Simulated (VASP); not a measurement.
# Dynamics of MoS2 at finite temperature

Wanted: temperature, pressure and structure of MoS2 along a short trajectory. The start is a cell from a database of measured crystal structures.

Main program and level: VASP 6.6.1; PBE, no spin polarisation; plane waves and PAW (Mo, S).

The database entry behind the starting cell differs from later determinations by our own check (about 0.3 % long), so it need not match the best structure at ambient conditions.

## 1. The starting structure

Symmetry: P6_3/mmc, No. 194, hexagonal system. Conventional cell: a = 3.169 Å, b = 3.169 Å, c = 12.324 Å, α = 90.00°, β = 90.00°, γ = 120.00°. Nearest to Mo lie 6 S at 2.41 Å. Nearest to S lie 3 Mo at 2.41 Å. Farther neighbours and most contacts between anions are not listed.

As a file:

```cif
data_structure
_symmetry_space_group_name_H-M 'P 1'
_symmetry_Int_Tables_number 1
_cell_length_a 3.1690
_cell_length_b 3.1690
_cell_length_c 12.3240
_cell_angle_alpha 90.000
_cell_angle_beta 90.000
_cell_angle_gamma 120.000
_cell_volume 107.18
loop_
_atom_site_label
_atom_site_type_symbol
_atom_site_fract_x
_atom_site_fract_y
_atom_site_fract_z
_atom_site_occupancy
Mo1 Mo 0.66667 0.33333 0.75000 1
Mo2 Mo 0.33333 0.66667 0.25000 1
S3 S 0.66667 0.33333 0.37700 1
S4 S 0.33333 0.66667 0.87700 1
S5 S 0.66667 0.33333 0.12300 1
S6 S 0.33333 0.66667 0.62300 1
```

## 2. Relax the host

First cell and atoms are relaxed at a raised cutoff, so that later runs start from this functional's own cell.

INCAR reads:

```
SYSTEM = MoS2
PREC = Accurate
ENCUT = 350
EDIFF = 1E-06
NELM = 120
ISMEAR = 0
SIGMA = 0.1
LREAL = .FALSE.
ALGO = Normal
GGA = PE
NBANDS = 24
LASPH = .TRUE.
LORBIT = 11
LWAVE = .FALSE.
LCHARG = .FALSE.
KPAR = 4
IBRION = 2
NSW = 40
ISIF = 3
EDIFFG = -0.02
POTIM = 0.4
```

POSCAR reads:

```
MoS2
1.0
    3.1690000000      0.0000000000      0.0000000000
   -1.5845000000      2.7444345046      0.0000000000
    0.0000000000      0.0000000000     12.3240000000
Mo S
2 4
Direct
    0.6666666667      0.3333333333      0.7500000000
    0.3333333333      0.6666666667      0.2500000000
    0.6666666667      0.3333333333      0.3770000000
    0.3333333333      0.6666666667      0.8770000000
    0.6666666667      0.3333333333      0.1230000000
    0.3333333333      0.6666666667      0.6230000000
```

KPOINTS reads:

```
Automatic mesh
0
Gamma
7 7 2
0 0 0
```

The projector-augmented-wave data sets are Mo and S (PBE family, release 64).

Run with:

```console
> mpirun -np 4 vasp_std
```

What it wrote:

```text
[banner, memory and clock lines left out]
running    4 mpi-ranks, on    1 nodes
 distrk:  each k-point on    1 cores,    4 groups
 distr:  one band on    1 cores,    1 groups

 POSCAR found type information on POSCAR MoS
 POSCAR found :  2 types and       6 ions
 LDA part: xc-table for (Slater+PW92), standard interpolation
 POSCAR, INCAR and KPOINTS ok, starting setup
 FFT: planning ... GRIDC
 FFT: planning ... GRID_SOFT
 FFT: planning ... GRID
 WAVECAR not read
 entering main loop
       N       E                     dE             d eps       ncg     rms          rms(c)
DAV:   1     0.146453882618E+03    0.14645E+03   -0.13000E+04   768   0.966E+02
DAV:   2    -0.356218437924E+02   -0.18208E+03   -0.17470E+03  1064   0.225E+02
DAV:   3    -0.463796670744E+02   -0.10758E+02   -0.10688E+02  1016   0.562E+01
DAV:   4    -0.465927701440E+02   -0.21310E+00   -0.21269E+00  1024   0.836E+00
DAV:   5    -0.465979347774E+02   -0.51646E-02   -0.51630E-02  1032   0.119E+00    0.359E+01
DAV:   6    -0.443198401308E+02    0.22781E+01   -0.17401E+01   976   0.208E+01    0.138E+01
DAV:   7    -0.439175949193E+02    0.40225E+00   -0.88764E+00   992   0.174E+01    0.996E+00
DAV:   8    -0.435100803273E+02    0.40751E+00   -0.12391E+00  1032   0.646E+00    0.244E+00
DAV:   9    -0.435128543295E+02   -0.27740E-02   -0.14364E-01  1080   0.207E+00    0.698E-01
DAV:  10    -0.435086845525E+02    0.41698E-02   -0.29582E-02  1080   0.978E-01    0.289E-01
DAV:  11    -0.435087248126E+02   -0.40260E-04   -0.32565E-03  1096   0.359E-01    0.837E-02
DAV:  12    -0.435087078862E+02    0.16926E-04   -0.40061E-04  1048   0.126E-01    0.409E-02
DAV:  13    -0.435087209788E+02   -0.13093E-04   -0.48657E-05  1040   0.459E-02    0.219E-02
DAV:  14    -0.435087266379E+02   -0.56591E-05   -0.11875E-05   920   0.205E-02    0.467E-03
DAV:  15    -0.435087267340E+02   -0.96079E-07   -0.11899E-06   728   0.614E-03
   1 F= -.43508727E+02 E0= -.43508727E+02  d E =-.435087E+02
 curvature:   0.00 expect dE= 0.000E+00 dE for cont linesearch  0.000E+00
 trial: gam= 0.00000 g(F)=  0.401E-03 g(S)=  0.283E-01 ort = 0.000E+00 (trialstep = 0.100E+01)
 search vector abs. value=  0.287E-01
 bond charge predicted
       N       E                     dE             d eps       ncg     rms          rms(c)
DAV:   1    -0.435584527722E+02   -0.49726E-01   -0.14646E+00   784   0.658E+00    0.239E+00
DAV:   2    -0.435235419009E+02    0.34911E-01   -0.53684E-02   768   0.125E+00    0.117E+00
DAV:   3    -0.435124361935E+02    0.11106E-01   -0.36483E-02   776   0.838E-01    0.304E-01
DAV:   4    -0.435124247556E+02    0.11438E-04   -0.52531E-04   976   0.139E-01    0.256E-01
DAV:   5    -0.435124144763E+02    0.10279E-04   -0.31448E-04  1000   0.101E-01    0.971E-02
DAV:   6    -0.435123492481E+02    0.65228E-04   -0.34058E-04  1048   0.108E-01    0.551E-02
DAV:   7    -0.435123477588E+02    0.14893E-05   -0.12666E-05  1032   0.241E-02    0.312E-02
DAV:   8    -0.435123465703E+02    0.11885E-05   -0.11423E-05   968   0.165E-02    0.177E-02
DAV:   9    -0.435123454980E+02    0.10724E-05   -0.12986E-06   520   0.764E-03    0.129E-02
DAV:  10    -0.435123457307E+02   -0.23270E-06   -0.45069E-07   488   0.492E-03
   2 F= -.43512346E+02 E0= -.43512346E+02  d E =-.361900E-02
[... from here on, the cycles between the ionic steps are left out ...]
   3 F= -.43516822E+02 E0= -.43516822E+02  d E =-.809522E-02
   4 F= -.43525450E+02 E0= -.43525450E+02  d E =-.862757E-02
   5 F= -.43538078E+02 E0= -.43538078E+02  d E =-.212565E-01
   6 F= -.43544874E+02 E0= -.43544874E+02  d E =-.679601E-02
   7 F= -.43559865E+02 E0= -.43559865E+02  d E =-.217866E-01
   8 F= -.43569683E+02 E0= -.43569683E+02  d E =-.316046E-01
   9 F= -.43573229E+02 E0= -.43573229E+02  d E =-.354610E-02
  10 F= -.43573446E+02 E0= -.43573446E+02  d E =-.376315E-02
  11 F= -.43573542E+02 E0= -.43573542E+02  d E =-.957854E-04
 trial-energy change:   -0.000096  1 .order   -0.000230   -0.006158    0.005697
 step:   0.6154(harm=  0.6362)  dis= 0.00748  next Energy=   -43.574976 (dE=-0.153E-02)
 bond charge predicted
       N       E                     dE             d eps       ncg     rms          rms(c)
DAV:   1    -0.435832536301E+02   -0.97116E-02   -0.59575E-01   792   0.370E+00    0.793E-01
DAV:   2    -0.435772234761E+02    0.60302E-02   -0.27973E-02   792   0.977E-01    0.435E-01
DAV:   3    -0.435756330007E+02    0.15905E-02   -0.19504E-03   920   0.217E-01    0.232E-01
DAV:   4    -0.435749458571E+02    0.68714E-03   -0.23788E-03   800   0.224E-01    0.865E-02
DAV:   5    -0.435749652931E+02   -0.19436E-04   -0.15546E-04   904   0.807E-02    0.502E-02
DAV:   6    -0.435749675672E+02   -0.22741E-05   -0.85877E-05   976   0.531E-02    0.131E-02
DAV:   7    -0.435749644597E+02    0.31075E-05   -0.57952E-06   976   0.155E-02    0.674E-03
DAV:   8    -0.435749647484E+02   -0.28866E-06   -0.10857E-06   456   0.555E-03
  12 F= -.43574965E+02 E0= -.43574965E+02  d E =-.151860E-02
 curvature:  -1.90 expect dE=-0.619E-04 dE for cont linesearch -0.192E-07
 trial: gam= 0.04133 g(F)=  0.136E-04 g(S)=  0.191E-04 ort = 0.174E-04 (trialstep = 0.110E+01)
 search vector abs. value=  0.854E-04
 reached required accuracy - stopping structural energy minimisation
```

The job ended after 83 s (4 MPI ranks of AMD EPYC 7R43, shared host; peak memory 0.68 GiB).

The logs omit lines about the potential files and the build; timing stands in the text.

From OUTCAR (step 2):

```text
ion  position               nearest neighbor table
   1  0.667  0.333  0.750-   4 2.41   6 2.41   4 2.41   6 2.41   4 2.41   6 2.41
   2  0.333  0.667  0.250-   3 2.41   5 2.41   3 2.41   5 2.41   3 2.41   5 2.41
   3  0.667  0.333  0.377-   2 2.41   2 2.41   2 2.41
   4  0.333  0.667  0.877-   1 2.41   1 2.41   1 2.41
   5  0.667  0.333  0.123-   2 2.41   2 2.41   2 2.41
   6  0.333  0.667  0.623-   1 2.41   1 2.41   1 2.41

  LATTYP: Found a hexagonal cell.
 ALAT       =     3.1690000000
 C/A-ratio  =     3.8889239508

 Subroutine GETGRP returns: Found 24 space group operations
 (whereof 12 operations were pure point group operations)

The static configuration has the point symmetry D_3d.
 The point group associated with its full space group is D_6h.

 Found     16 irreducible k-points:

   k-points           NKPTS =     16   k-points in BZ     NKDIM =     16   number of bands    NBANDS=     24

   dimension x,y,z NGX =    20 NGY =   20 NGZ =   80
   dimension x,y,z NGXF=    40 NGYF=   40 NGZF=  160

   ENCUT  =  350.0 eV  25.72 Ry    5.07 a.u.   4.83  4.83 18.80*2*pi/ulx,y,z

   NELECT =      36.0000    total number of electrons

 k-points in reciprocal lattice and weights: Automatic mesh
   0.00000000  0.00000000  0.00000000       0.010
   0.14285714  0.00000000  0.00000000       0.061
   0.28571429  0.00000000  0.00000000       0.061
   0.42857143 -0.00000000  0.00000000       0.061
   0.14285714  0.14285714  0.00000000       0.061
   0.28571429  0.14285714  0.00000000       0.122
   0.42857143  0.14285714  0.00000000       0.061
   0.28571429  0.28571429  0.00000000       0.061
   0.00000000  0.00000000  0.50000000       0.010
[...]
0.42857143  0.14285714  0.50000000       0.061
   0.28571429  0.28571429  0.50000000       0.061

 average (electrostatic) potential at core
       1 -39.3024       2 -39.3024       3 -87.1595       4 -87.1595       5 -87.1595
       6 -87.1595

 E-fermi :   4.9671

 k-point     1 :       0.0000    0.0000    0.0000
  band No.  band energies     occupation
    ...
     14       2.6542      2.00000
     15       2.6542      2.00000
     16       3.0593      2.00000
     17       3.7829      2.00000
     18       4.5047      2.00000
     19       6.9107      0.00000
     20       6.9107      0.00000
     21       6.9205      0.00000
     22       6.9205      0.00000
     23       7.1150      0.00000
    ...

 k-point     2 :       0.1429    0.0000    0.0000
  band No.  band energies     occupation
    ...
     14       2.2297      2.00000
     15       2.8481      2.00000
     16       3.4293      2.00000
     17       3.7199      2.00000
     18       4.1148      2.00000
     19       6.4171      0.00000
     20       6.6451      0.00000
     21       6.7506      0.00000
     22       6.7939      0.00000
     23       6.8065      0.00000
    ...

 k-point     3 :       0.2857    0.0000    0.0000
  band No.  band energies     occupation
    ...
     14       2.5418      2.00000
     15       2.5659      2.00000
     16       2.8719      2.00000
     17       3.1972      2.00000
     18       3.2832      2.00000
     19       6.0998      0.00000
     20       6.3664      0.00000
     21       6.4281      0.00000
     22       6.6378      0.00000
     23       7.0575      0.00000
    ...

  Total       -0.0000003     -0.0000003     -0.0544995      0.0000000     -0.0000000      0.0000000
  in kB       -0.0000040     -0.0000040     -0.7407251      0.0000000     -0.0000000      0.0000000
  external PRESSURE =      -0.2469110 kB  Pullay stress =       0.0000000 kB

  energy-cutoff  :      350.00
  volume of cell :      117.88
      direct lattice vectors                 reciprocal lattice vectors
     3.181443046 -0.000000000  0.000000000     0.314322773  0.181474338 -0.000000000
    -1.590721523  2.755210498 -0.000000000     0.000000000  0.362948675 -0.000000000
     0.000000000  0.000000000 13.448299720    -0.000000000  0.000000000  0.074358842

 POSITION                                       TOTAL-FORCE (eV/Angst)
 -----------------------------------------------------------------------------------
      1.59072      0.91840     10.08622         0.000000     -0.000000     -0.000000
     -0.00000      1.83681      3.36207         0.000000      0.000000     -0.000000
      1.59072      0.91840      4.92603         0.000000     -0.000000     -0.009378
     -0.00000      1.83681     11.65018        -0.000000      0.000000     -0.009378
      1.59072      0.91840      1.79812         0.000000     -0.000000      0.009378
     -0.00000      1.83681      8.52227        -0.000000      0.000000      0.009378
 -----------------------------------------------------------------------------------
    total drift:                               -0.000000      0.000000     -0.000000

  FREE ENERGIE OF THE ION-ELECTRON SYSTEM (eV)
  ---------------------------------------------------
  free  energy   TOTEN  =       -43.5749647484 eV

  energy  without entropy=      -43.5749647484  energy(sigma->0) =      -43.57496475

 reached required accuracy - stopping structural energy minimisation

 total charge
# of ion       s       p       d       tot
------------------------------------------
    1        0.416   0.599   4.414   5.429
    2        0.416   0.599   4.414   5.429
    3        1.364   2.332   0.000   3.696
    4        1.364   2.332   0.000   3.696
    5        1.364   2.332   0.000   3.696
    6        1.364   2.332   0.000   3.696
--------------------------------------------------
tot          6.290  10.524   8.827  25.642

[... 3 further parts left out ...]
```

This run has no spin polarisation, although Mo can carry a moment. The gap is read on the k-mesh alone, so it is an upper bound where the band edges lie off the mesh. After so large a change of volume the plane waves of the start cell no longer fit, so the final stress carries a basis-set error. The data set Mo keeps the semicore shell frozen, which is cheaper and a little less accurate. The run keeps the 24 symmetry operations of its start, so it cannot find a distortion of lower symmetry.

The steps of the relaxation:

| step | energy less that of the first step (eV) | largest force (eV/Å) | pressure (GPa) | volume (Å³) |
| --- | --- | --- | --- | --- |
| 1 | 0.0000 | 0.0510 | 1.79 | 107.18 |
| 2 | -0.0036 | 0.4100 | -1.51 | 109.68 |
| 3 | -0.0081 | 0.2587 | -0.14 | 108.60 |
| 4 | -0.0167 | 0.1887 | -0.13 | 109.26 |
| 5 | -0.0294 | 0.0255 | -0.06 | 111.24 |
| 6 | -0.0361 | 0.0079 | -0.08 | 111.65 |
| 7 | -0.0511 | 0.0411 | -0.10 | 112.88 |
| 8 | -0.0610 | 0.1274 | 0.04 | 115.27 |
| 9 | -0.0645 | 0.0013 | 0.51 | 116.38 |
| 10 | -0.0647 | 0.0400 | 0.66 | 116.75 |
| 11 | -0.0648 | 0.0601 | -0.68 | 119.01 |
| 12 | -0.0662 | 0.0094 | -0.02 | 117.88 |

| conventional cell, symmetrised | before | after | change |
| --- | --- | --- | --- |
| a (Å) | 3.169 | 3.181 | +0.4 % |
| b (Å) | 3.169 | 3.181 | +0.4 % |
| c (Å) | 12.324 | 13.448 | +9.1 % |
| volume (Å³/atom) | 17.86 | 19.65 | +10.0 % |

The atoms that moved most (Å, as changes of fractional coordinates times the final cell):

| atom | dx | dy | dz | length |
| --- | --- | --- | --- | --- |
| S3 | 0.000 | 0.000 | -0.144 | 0.144 |
| S5 | 0.000 | 0.000 | 0.144 | 0.144 |
| S6 | 0.000 | 0.000 | 0.144 | 0.144 |
| S4 | 0.000 | 0.000 | -0.144 | 0.144 |

The relaxed structure:

```xyz
6
Lattice="3.1814 0.0000 0.0000 -1.5907 2.7552 0.0000 0.0000 0.0000 13.4483" Properties=species:S:1:pos:R:3 pbc="T T T"
Mo    1.5907    0.9184   10.0862
Mo    0.0000    1.8368    3.3621
S     1.5907    0.9184    4.9260
S     0.0000    1.8368   11.6502
S     1.5907    0.9184    1.7981
S     0.0000    1.8368    8.5223
```

Numbers from this step:

```yaml
electronic_cycles: 110
electrons: 36
free_energy_toten: -43.57 eV
fermi_energy: 4.967 eV
metallic: no
gap_on_the_k_mesh: 1.391 eV
least_direct_gap_on_the_k_mesh: 2.075 eV
```

The run ended after 12 ionic steps, 0.066 eV below its first step, once forces and stress met EDIFFG = -0.02.

An edge changed by 9 % against the database cell. Without a dispersion term, weakly bound directions of a crystal swell by this much or more.

(Part 1 of 4 ends here.)

[Lines on the potential files, build, host, timing and source positions are cut from VASP's logs without a mark.]

[Logs are printed without paths, hosts, clocks, repeated set-up lines and the standing remarks that a program may print on its own settings, such as how far it seeks lower states.]

[Hosts, paths, dates, database ids (printed as entryN), source tags and the programs' standing remarks are cut or masked in the printed files.]

[Runs that stopped without an error message from VASP are left out.]
